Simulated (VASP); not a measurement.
# Cd2SeS (P3m1) in VASP: a series of runs

Runs on Cd2SeS. Level: PBEsol. Tasks: single point, relaxation of cell and atoms.

Program: VASP 6.6.1. These are calculated values, not measurements. Logs are shortened: lines on timing, memory, paths and dates and some standing lists are left out, and cuts for length are marked.

### 1 The structure

Symmetry: P3m1, No. 156, trigonal system. Conventional cell: a = 4.209 Å, b = 4.209 Å, c = 6.874 Å, α = 90.00°, β = 90.00°, γ = 120.00°. Cd (site symmetry 3m) has 1 S at 2.52 Å and 3 Se at 2.61 Å as nearest neighbours. Around Cd (site symmetry 3m) lie 3 S at 2.55 Å and 1 Se at 2.64 Å. Se (site symmetry 3m) is surrounded by 4 Cd at 2.61 to 2.64 Å. Around S (site symmetry 3m) lie 4 Cd at 2.52 to 2.55 Å.

The cell comes from a database or a generator and needn't be the stable form of this composition.

### 2 Single point, PBEsol

The input, INCAR:

```
SYSTEM = Cd2SeS
PREC = Accurate
ENCUT = 520
EDIFF = 1E-7
ISMEAR = 0
SIGMA = 0.02
LREAL = .False.
LASPH = .True.
NELM = 100
ALGO = Normal
ISIF = 2
LWAVE = .False.
LCHARG = .False.
GGA = PS
NBANDS = 26
```

The input, KPOINTS:

```
regular mesh
0
Gamma
  9 9 6
  0 0 0
```

The input, POSCAR:

```
Cd2SeS
1.0
    4.2094685968      0.0000000000      0.0000000000
   -2.1047342984      3.6455067412      0.0000000000
    0.0000000000      0.0000000000      6.8735618147
Cd Se S
2 1 1
Direct
    0.0000000000      0.0000000000      0.4887720680
    0.3333333333      0.6666666667      0.0107361353
    0.3333333333      0.6666666667      0.6268306286
    0.0000000000      0.0000000000      0.1216601681
```

Potentials or basis: VASP PAW PBE potentials, release 64 (Cd, Se, S).

The run is started by

```bash
$ cat potpaw_PBE.64/Cd/POTCAR potpaw_PBE.64/Se/POTCAR potpaw_PBE.64/S/POTCAR > POTCAR
$ mpirun -np 1 vasp_std > vasp.out
```

OUTCAR:

```text
SYSTEM = Cd2SeS
   PREC = Accurate
   ENCUT = 520
   EDIFF = 1E-7
   ISMEAR = 0
   LREAL = .False.
   LASPH = .True.
   NELM = 100
   ISIF = 2
   GGA = PS

 ion  position               nearest neighbor table
   1  0.000  0.000  0.489-   4 2.52   3 2.61   3 2.61   3 2.61
   2  0.333  0.667  0.011-   4 2.55   4 2.55   4 2.55   3 2.64
   3  0.333  0.667  0.627-   1 2.61   1 2.61   1 2.61   2 2.64
   4  0.000  0.000  0.122-   1 2.52   2 2.55   2 2.55   2 2.55

  LATTYP: Found a hexagonal cell.
 ALAT       =     4.2094685968
 C/A-ratio  =     1.6328811242

  Lattice vectors:

 A1 = (   4.2094685968,   0.0000000000,   0.0000000000)
 A2 = (  -2.1047342984,   3.6455067412,   0.0000000000)
 A3 = (   0.0000000000,   0.0000000000,   6.8735618147)

Analysis of symmetry for initial positions (statically):
=====================================================================
 Subroutine PRICEL returns:
 Original cell was already a primitive cell.

 Routine SETGRP: Setting up the symmetry group for a
 hexagonal supercell.

 Subroutine GETGRP returns: Found  6 space group operations
 (whereof  6 operations were pure point group operations)
 out of a pool of 24 trial point group operations.

The static configuration has the point symmetry C_3v.

Analysis of symmetry for dynamics (positions and initial velocities):
=====================================================================
 Subroutine PRICEL returns:
 Original cell was already a primitive cell.

 Routine SETGRP: Setting up the symmetry group for a
 hexagonal supercell.

 Subroutine GETGRP returns: Found  6 space group operations
 (whereof  6 operations were pure point group operations)
 out of a pool of 24 trial point group operations.

The dynamic configuration has the point symmetry C_3v.

 Subroutine INISYM returns: Found  6 space group operations
 (whereof  6 operations are pure point group operations),
 and found     1 'primitive' translations

----------------------------------------------------------------------------------------

                                     Primitive cell

  volume of cell :     105.4792

  direct lattice vectors                    reciprocal lattice vectors
     4.209468597  0.000000000  0.000000000     0.237559677  0.137155143  0.000000000
    -2.104734298  3.645506741  0.000000000     0.000000000  0.274310287  0.000000000
     0.000000000  0.000000000  6.873561815     0.000000000  0.000000000  0.145484980

  length of vectors
     4.209468597  4.209468597  6.873561815     0.274310287  0.274310287  0.145484980

  position of ions in fractional coordinates (direct lattice)
     0.000000000  0.000000000  0.488772068
     0.333333333  0.666666667  0.010736135
     0.333333333  0.666666667  0.626830629
     0.000000000  0.000000000  0.121660168

  ion indices of the primitive-cell ions
   primitive index   ion index
                 1           1
                 2           2
                 3           3
                 4           4

----------------------------------------------------------------------------------------

 KPOINTS: regular mesh

Automatic generation of k-mesh.
 Grid dimensions read from file:
 generate k-points for:    9    9    6

 Generating k-lattice:

  Cartesian coordinates                     Fractional coordinates (reciprocal lattice)
     0.026395520  0.015239460  0.000000000     0.111111111  0.000000000  0.000000000
     0.000000000  0.030478921  0.000000000     0.000000000  0.111111111  0.000000000
     0.000000000  0.000000000  0.024247497     0.000000000  0.000000000  0.166666667

  Length of vectors
     0.030478921  0.030478921  0.024247497

  Shift w.r.t. Gamma in fractional coordinates (k-lattice)
     0.000000000  0.000000000  0.000000000

 Subroutine IBZKPT returns following result:
 ===========================================

 Found     62 irreducible k-points:

 Following reciprocal coordinates:
            Coordinates               Weight
  0.000000  0.000000  0.000000      1.000000
  0.111111  0.000000  0.000000      6.000000
  0.222222  0.000000  0.000000      6.000000
  0.333333  0.000000  0.000000      6.000000
  0.444444  0.000000  0.000000      6.000000
  0.111111  0.111111  0.000000      6.000000
[... 16 lines left out ...]
  0.222222  0.111111  0.166667     12.000000
 -0.111111  0.333333  0.166667     12.000000
 [... further k-points ...]
   k-points           NKPTS =     62   k-points in BZ     NKDIM =     62   number of bands    NBANDS=     26
   number of dos      NEDOS =    301   number of ions     NIONS =      4
   total plane-waves  NPLWV =  55296
   dimension x,y,z NGX =    32 NGY =   32 NGZ =   54
   dimension x,y,z NGXF=    64 NGYF=   64 NGZF=  108
   ions per type =               2   1   1
   NGX,Y,Z   is equivalent  to a cutoff of  12.64, 12.64, 13.06 a.u.
   NGXF,Y,Z  is equivalent  to a cutoff of  25.28, 25.28, 26.12 a.u.
 SYSTEM =  Cd2SeS
   PREC   = accura    normal or accurate (medium, high low for compatibility)
   ISTART =      0    job   : 0-new  1-cont  2-samecut
   ICHARG =      2    charge: 1-file 2-atom 10-const
   ISPIN  =      1    spin polarized calculation?
   LNONCOLLINEAR =      F non collinear calculations
   LSORBIT =      F    spin-orbit coupling
   LASPH  =      T    aspherical Exc in radial PAW
   ENCUT  =  520.0 eV  38.22 Ry    6.18 a.u.   7.83  7.83 12.78*2*pi/ulx,y,z
   NELM   =    100;   NELMIN=  2; NELMDL= -5     # of ELM steps
   EDIFF  = 0.1E-06   stopping-criterion for ELM
   LREAL  =      F    real-space projection
   EDIFFG = 0.1E-05   stopping-criterion for IOM
   NSW    =      0    number of steps for IOM
   IBRION =     -1    ionic relax: 0-MD 1-quasi-New 2-CG
   NFREE  =      0    steps in history (QN), initial steepest desc. (CG)
   ISIF   =      2    stress and relaxation
   ISYM   =      2    0-nonsym 1-usesym 2-fastsym
   POTIM  = 0.5000    time-step for ionic-motion
   TEBEG  =    0.0;   TEEND  =   0.0 temperature during run
   PSTRESS=    0.0 pullay stress
   NELECT =      36.0000    total number of electrons
   NUPDOWN=      -1.0000    fix difference up-down
   EMIN   =  10.00;   EMAX   =-10.00  energy-range for DOS
   EFERMI =   0.00;   METHOD = LEGACY
   ISMEAR =     0;   SIGMA  =   0.02  broadening in eV -4-tet -1-fermi 0-gaus
   EFERMI_NEDOS =   21; number of points for ismear=-14 and -15
   IALGO  =     38    algorithm
   IMIX   =      4    mixing-type and parameters
     AMIX     =   0.40;   BMIX     =  1.00
     AMIX_MAG =   1.60;   BMIX_MAG =  1.00
  volume/ion in A,a.u.               =      26.37       177.95
  Fermi-wavevector in a.u.,A,eV,Ry     =   1.144072  2.161982 17.808673  1.308901
  Thomas-Fermi vector in A             =   2.280765
   LORBIT       =      0    0 simple, 1 ext, 2 COOP (PROOUT), +10 PAW based schemes
   GGA     = PS    functional components
   LHFCALC =     F    Hartree Fock is set to
   AEXX    =    0.0000 exact exchange contribution
   IVDW    =     0    specifies the selected vdW correction
   LEPSILON=     F    determine dielectric tensor
   LRPA    =     F    only Hartree local field effects (RPA)
 non-spin polarized calculation
 Gauss-broadening in eV      SIGMA  =   0.02
  energy-cutoff  :      520.00
  volume of cell :      105.48
 maximum number of plane-waves:      2858
   NGX = 15   NGY = 15   NGZ = 25

 number of electron      35.9999994 magnetization

 Free energy of the ion-electron system (eV)
  ---------------------------------------------------
  ext. energy  EPLUGINS =         0.00000000
  ---------------------------------------------------
  free energy    TOTEN  =       -12.96166383 eV

  energy without entropy =      -12.96166383  energy(sigma->0) =      -12.96166383

 E-fermi :   1.2186     XC(G=0):  -9.2423

 val. band max:        1.1378511844   @ k =   0.0000   0.0000   0.0000
 cond. band min:       1.8083355840   @ k =   0.0000   0.0000   0.0000
 fundamental gap:      0.6704843996
 Fermi energy:         1.2185830338

 k-point     1 :       0.0000    0.0000    0.0000
  band No.  band energies     occupation
      1     -11.4976      2.00000
      2     -11.0773      2.00000
      3      -6.8282      2.00000
      4      -6.8282      2.00000
      5      -6.7987      2.00000
      6      -6.6688      2.00000
[... 18 lines left out ...]
     25       8.2593      0.00000
     26       8.6083      0.00000

 k-point     2 :       0.1111    0.0000    0.0000
  band No.  band energies     occupation
      1     -11.4551      2.00000
      2     -11.0581      2.00000
      3      -6.8089      2.00000
      4      -6.8084      2.00000
      5      -6.7770      2.00000
      6      -6.6497      2.00000
[... 18 lines left out ...]
     25       8.4332      0.00000
     26       8.5334      0.00000

 k-point     3 :       0.2222    0.0000    0.0000
  band No.  band energies     occupation
      1     -11.3433      2.00000
      2     -11.0123      2.00000
      3      -6.7642      2.00000
      4      -6.7638      2.00000
      5      -6.7032      2.00000
      6      -6.6018      2.00000
[... 18 lines left out ...]
     25       8.5159      0.00000
     26       9.1908      0.00000

 k-point     4 :       0.3333    0.0000    0.0000
  band No.  band energies     occupation
      1     -11.2057      2.00000
      2     -10.9690      2.00000
      3      -6.7299      2.00000
      4      -6.7225      2.00000
      5      -6.6029      2.00000
      6      -6.5485      2.00000
[... 18 lines left out ...]
     25       8.9965      0.00000
     26       9.5948      0.00000
[... 496 lines left out ...]
      1     -11.3536      2.00000
      2     -11.0476      2.00000
      3      -6.7826      2.00000
      4      -6.7626      2.00000
      5      -6.7211      2.00000
      6      -6.6250      2.00000
[... 18 lines left out ...]
     25       8.5696      0.00000
     26       8.8516      0.00000

 k-point    23 :       0.2222    0.1111    0.1667
  band No.  band energies     occupation
      1     -11.2331      2.00000
      2     -10.9978      2.00000
      3      -6.7459      2.00000
      4      -6.7205      2.00000
      5      -6.6295      2.00000
      6      -6.5801      2.00000
[... 18 lines left out ...]
     25       8.7229      0.00000
     26       9.3040      0.00000

 k-point    24 :      -0.1111    0.3333    0.1667
  band No.  band energies     occupation
      1     -11.2331      2.00000
      2     -10.9977      2.00000
      3      -6.7429      2.00000
      4      -6.7123      2.00000
      5      -6.6582      2.00000
      6      -6.5740      2.00000
[... 18 lines left out ...]
     25       8.8262      0.00000
     26       9.2915      0.00000

 [... further k-points ...]
[... 5 lines left out ...]
  --------------------------------------------------------------------------------------
  -------------------------------------------------------------------------------------
  Total        0.2482269      0.2482269      0.2518773      0.0000000      0.0000000      0.0000000
  in kB        3.7704428      3.7704428      3.8258913      0.0000000      0.0000000      0.0000000
  external PRESSURE =       3.7889257 kB  Pullay stress =       0.0000000 kB

 VOLUME and BASIS-vectors are now :
 -----------------------------------------------------------------------------
  energy-cutoff  :      520.00
  volume of cell :      105.48
      direct lattice vectors                 reciprocal lattice vectors
     4.209468597  0.000000000  0.000000000     0.237559677  0.137155143  0.000000000
    -2.104734298  3.645506741  0.000000000     0.000000000  0.274310287  0.000000000
     0.000000000  0.000000000  6.873561815     0.000000000  0.000000000  0.145484980

 POSITION                                       TOTAL-FORCE (eV/Angst)
 -----------------------------------------------------------------------------------
      0.00000      0.00000      3.35961        -0.000000      0.000000     -0.000185
     -0.00000      2.43034      0.07380         0.000000     -0.000000     -0.000413
     -0.00000      2.43034      4.30856         0.000000      0.000000      0.007609
      0.00000      0.00000      0.83624        -0.000000      0.000000     -0.007011
 -----------------------------------------------------------------------------------
    total drift:                                0.000001     -0.000000      0.001299

  FREE ENERGIE OF THE ION-ELECTRON SYSTEM (eV)
  ---------------------------------------------------
  free  energy   TOTEN  =       -12.9616638332 eV

  energy  without entropy=      -12.9616638332  energy(sigma->0) =      -12.96166383
```

Wall time 70 s (1 thread of AMD EPYC 9R45 (Zen 5), shared host); peak memory 0.3 GiB.

Results:

| Quantity | Value |
| --- | --- |
| Free energy | -12.9617 eV |
| Pressure | 0.4 GPa |
| Largest force | 0.008 eV/Å |
| Band gap on the k mesh | 0.67 eV, direct |

Forces in eV/Å, atoms in the order of the input:
```
Cd   0.000  0.000  0.000
Cd   0.000  0.000  0.000
Se   0.000  0.000  0.008
S    0.000  0.000 -0.007
```

Caveat: the PAW data sets were made with another functional, which shifts forces and pressure a little.

### 3 Relaxation of cell and atoms, PBEsol

This run uses another cell than the first one, of 28.02 Å³/atom, 1.063 times its volume.

The input, INCAR:

```
SYSTEM = Cd2SeS
  ALGO = Normal
  EDIFF = 1E-7
  EDIFFG = -0.005
  ENCUT = 600
  GGA = PS
  IBRION = 2
  ISIF = 3
  ISMEAR = 0
  LASPH = .TRUE.
  LCHARG = .FALSE.
  LREAL = .FALSE.
  LWAVE = .FALSE.
  NELM = 100
  NSW = 100
  PREC = Accurate
  SIGMA = 0.02
```

The input, KPOINTS:

```
k-points
0
G
  9 9 6
  0 0 0
```

The input, POSCAR:

```
Cd2SeS
1.0
    4.2976524075      0.0000000000      0.0000000000
   -2.1488262038      3.7218761616      0.0000000000
    0.0000000000      0.0000000000      7.0078730001
Cd Se S
2 1 1
Direct
    0.0000000000      0.0000000000      0.4902270000
    0.3333333300      0.6666666700      0.0096440000
    0.3333333300      0.6666666700      0.6257460000
    0.0000000000      0.0000000000      0.1223820000
```

Potentials or basis: VASP PAW PBE potentials, release 64 (Cd, Se, S).

The run is started by

```bash
$ cat potpaw_PBE.64/Cd/POTCAR potpaw_PBE.64/Se/POTCAR potpaw_PBE.64/S/POTCAR > POTCAR
$ mpirun -np 1 vasp_std > vasp.out
```

Run time: 11 min. Hardware: 1 thread of AMD EPYC 9R45 (Zen 5), shared host; peak memory 0.38 GiB.

Results (log left out):

```
Free energy                            : -12.9647 eV
Relaxed volume                         : 26.53 Å³/atom
Relaxed cell                           : a = 4.218 Å, b = 4.218 Å, c = 6.886 Å, α = 90.00°, β = 90.00°, γ = 120.00°
Space group after relaxing (to 0.05 Å) : P3m1 (No. 156)
Energy gained by relaxing              : 13.4 meV/atom
Ionic steps                            : 9
Pressure after relaxing                : 0.0 GPa
Largest force after relaxing           : 0.005 eV/Å
Band gap on the k mesh                 : 0.66 eV, direct
```

Forces on the atoms (eV/Å):
```
Cd   0.000  0.000 -0.005
Cd   0.000  0.000  0.003
Se   0.000  0.000 -0.003
S    0.000  0.000  0.005
```

Step by step:
| step | energy change (eV) | largest force (eV/Å) | pressure (GPa) | volume (Å³) |
| --- | --- | --- | --- | --- |
| 1 | 0.0000 | 0.0320 | -2.70 | 112.09 |
| 2 | -0.0489 | 0.0631 | 0.86 | 104.60 |
| 3 | -0.0529 | 0.0493 | 0.00 | 106.13 |
| 4 | -0.0529 | 0.0504 | 0.07 | 106.02 |
| 5 | -0.0532 | 0.0357 | 0.07 | 106.00 |
| 6 | -0.0535 | 0.0162 | 0.08 | 105.95 |
| 7 | -0.0535 | 0.0071 | 0.08 | 105.96 |
| 8 | -0.0535 | 0.0043 | -0.07 | 106.23 |
| 9 | -0.0535 | 0.0048 | 0.00 | 106.11 |

Final structure:
```cif
data_structure
_symmetry_space_group_name_H-M 'P 1'
_symmetry_Int_Tables_number 1
_cell_length_a 4.2181
_cell_length_b 4.2181
_cell_length_c 6.8862
_cell_angle_alpha 90.000
_cell_angle_beta 90.000
_cell_angle_gamma 120.000
_cell_volume 106.11
loop_
_atom_site_label
_atom_site_type_symbol
_atom_site_fract_x
_atom_site_fract_y
_atom_site_fract_z
_atom_site_occupancy
Cd1 Cd 0.00000 0.00000 0.48891 1
Cd2 Cd 0.33333 0.66667 0.01066 1
Se1 Se 0.33333 0.66667 0.62687 1
S1 S 0.00000 0.00000 0.12156 1
```

Levels at points of the mesh, in eV from the valence-band top:
```tsv
k point	band 15	band 16	band 17	band 18	band 19	band 20	band 21	band 22
(0.00, 0.00, 0.00)	-0.98	-0.19	0.00	0.00	0.66	2.32	5.96	5.96
(0.00, 0.00, 0.50)	-0.81	-0.81	-0.20	-0.20	2.22	2.57	5.52	6.06
```

Caveat: the PAW data sets were made with another functional, which shifts forces and pressure a little.

### 4 Single point, PBEsol

The input, INCAR:

```
SYSTEM = Cd2SeS
  PREC = Accurate
  ENCUT = 520
  EDIFF = 1E-7
  ISMEAR = 0
  SIGMA = 0.05
  LREAL = .False.
  LASPH = .True.
  NELM = 100
  ALGO = Normal
  ISIF = 2
  LWAVE = .False.
  LCHARG = .False.
  GGA = PS
  NBANDS = 26
```

The input, KPOINTS:

```
regular mesh
0
Gamma
  9 9 6
  0 0 0
```

The input, POSCAR:

```
Cd2SeS
1.0
    4.2094685968      0.0000000000      0.0000000000
   -2.1047342984      3.6455067412      0.0000000000
    0.0000000000      0.0000000000      6.8735618147
Cd Se S
2 1 1
Direct
    0.0000000000      0.0000000000      0.4887720680
    0.3333333333      0.6666666667      0.0107361353
    0.3333333333      0.6666666667      0.6268306286
    0.0000000000      0.0000000000      0.1216601681
```

The run is started by

```bash
$ cat potpaw_PBE.64/Cd/POTCAR potpaw_PBE.64/Se/POTCAR potpaw_PBE.64/S/POTCAR > POTCAR
$ mpirun -np 1 vasp_std > vasp.out
```

Wall time 2 min (1 thread of AMD EPYC 9R45 (Zen 5), shared host); peak memory 0.29 GiB.

Results (log left out):

```yaml
Free_energy: -12.9617 eV
Pressure: 0.4 GPa
Largest_force: 0.008 eV/Å
Band_gap_on_the_k_mesh: 0.67 eV, direct
```

Forces on the atoms (eV/Å):
```
Cd   0.000  0.000  0.000
Cd   0.000  0.000  0.000
Se   0.000  0.000  0.008
S    0.000  0.000 -0.007
```

Levels at points of the mesh, in eV from the valence-band top:
```
           k point  band 16  band 17  band 18  band 19  band 20  band 21
(0.00, 0.00, 0.00)    -0.20     0.00     0.00     0.67     2.32     5.96
(0.00, 0.00, 0.50)    -0.82    -0.20    -0.20     2.23     2.58     5.52
```

Caveat: the PAW data sets were made with another functional, which shifts forces and pressure a little.

### 5 The runs side by side

| task | cell | cutoff (eV) | smearing | gap on the mesh (eV) | pressure (GPa) | largest force (eV/Å) |
| --- | --- | --- | --- | --- | --- | --- |
| single point | P3m1, 26.37 Å³/atom | 520 | gaussian 0.02 eV | 0.67 | 0.4 | 0.01 |
| relaxation of cell and atoms | relaxed | 600 | gaussian 0.02 eV | 0.66 | 0.0 | - |
| single point | P3m1, 26.37 Å³/atom | 520 | gaussian 0.05 eV | 0.67 | 0.4 | 0.01 |

Alike in all rows: level PBEsol; potentials or basis VASP PAW PBE potentials, release 64 (Cd, Se, S); no spin polarisation; k mesh 9 × 9 × 6.

Caveats: the PAW data sets were made with another functional, which shifts forces and pressure a little.

Absolute energies hang on the potentials; compare differences alone.
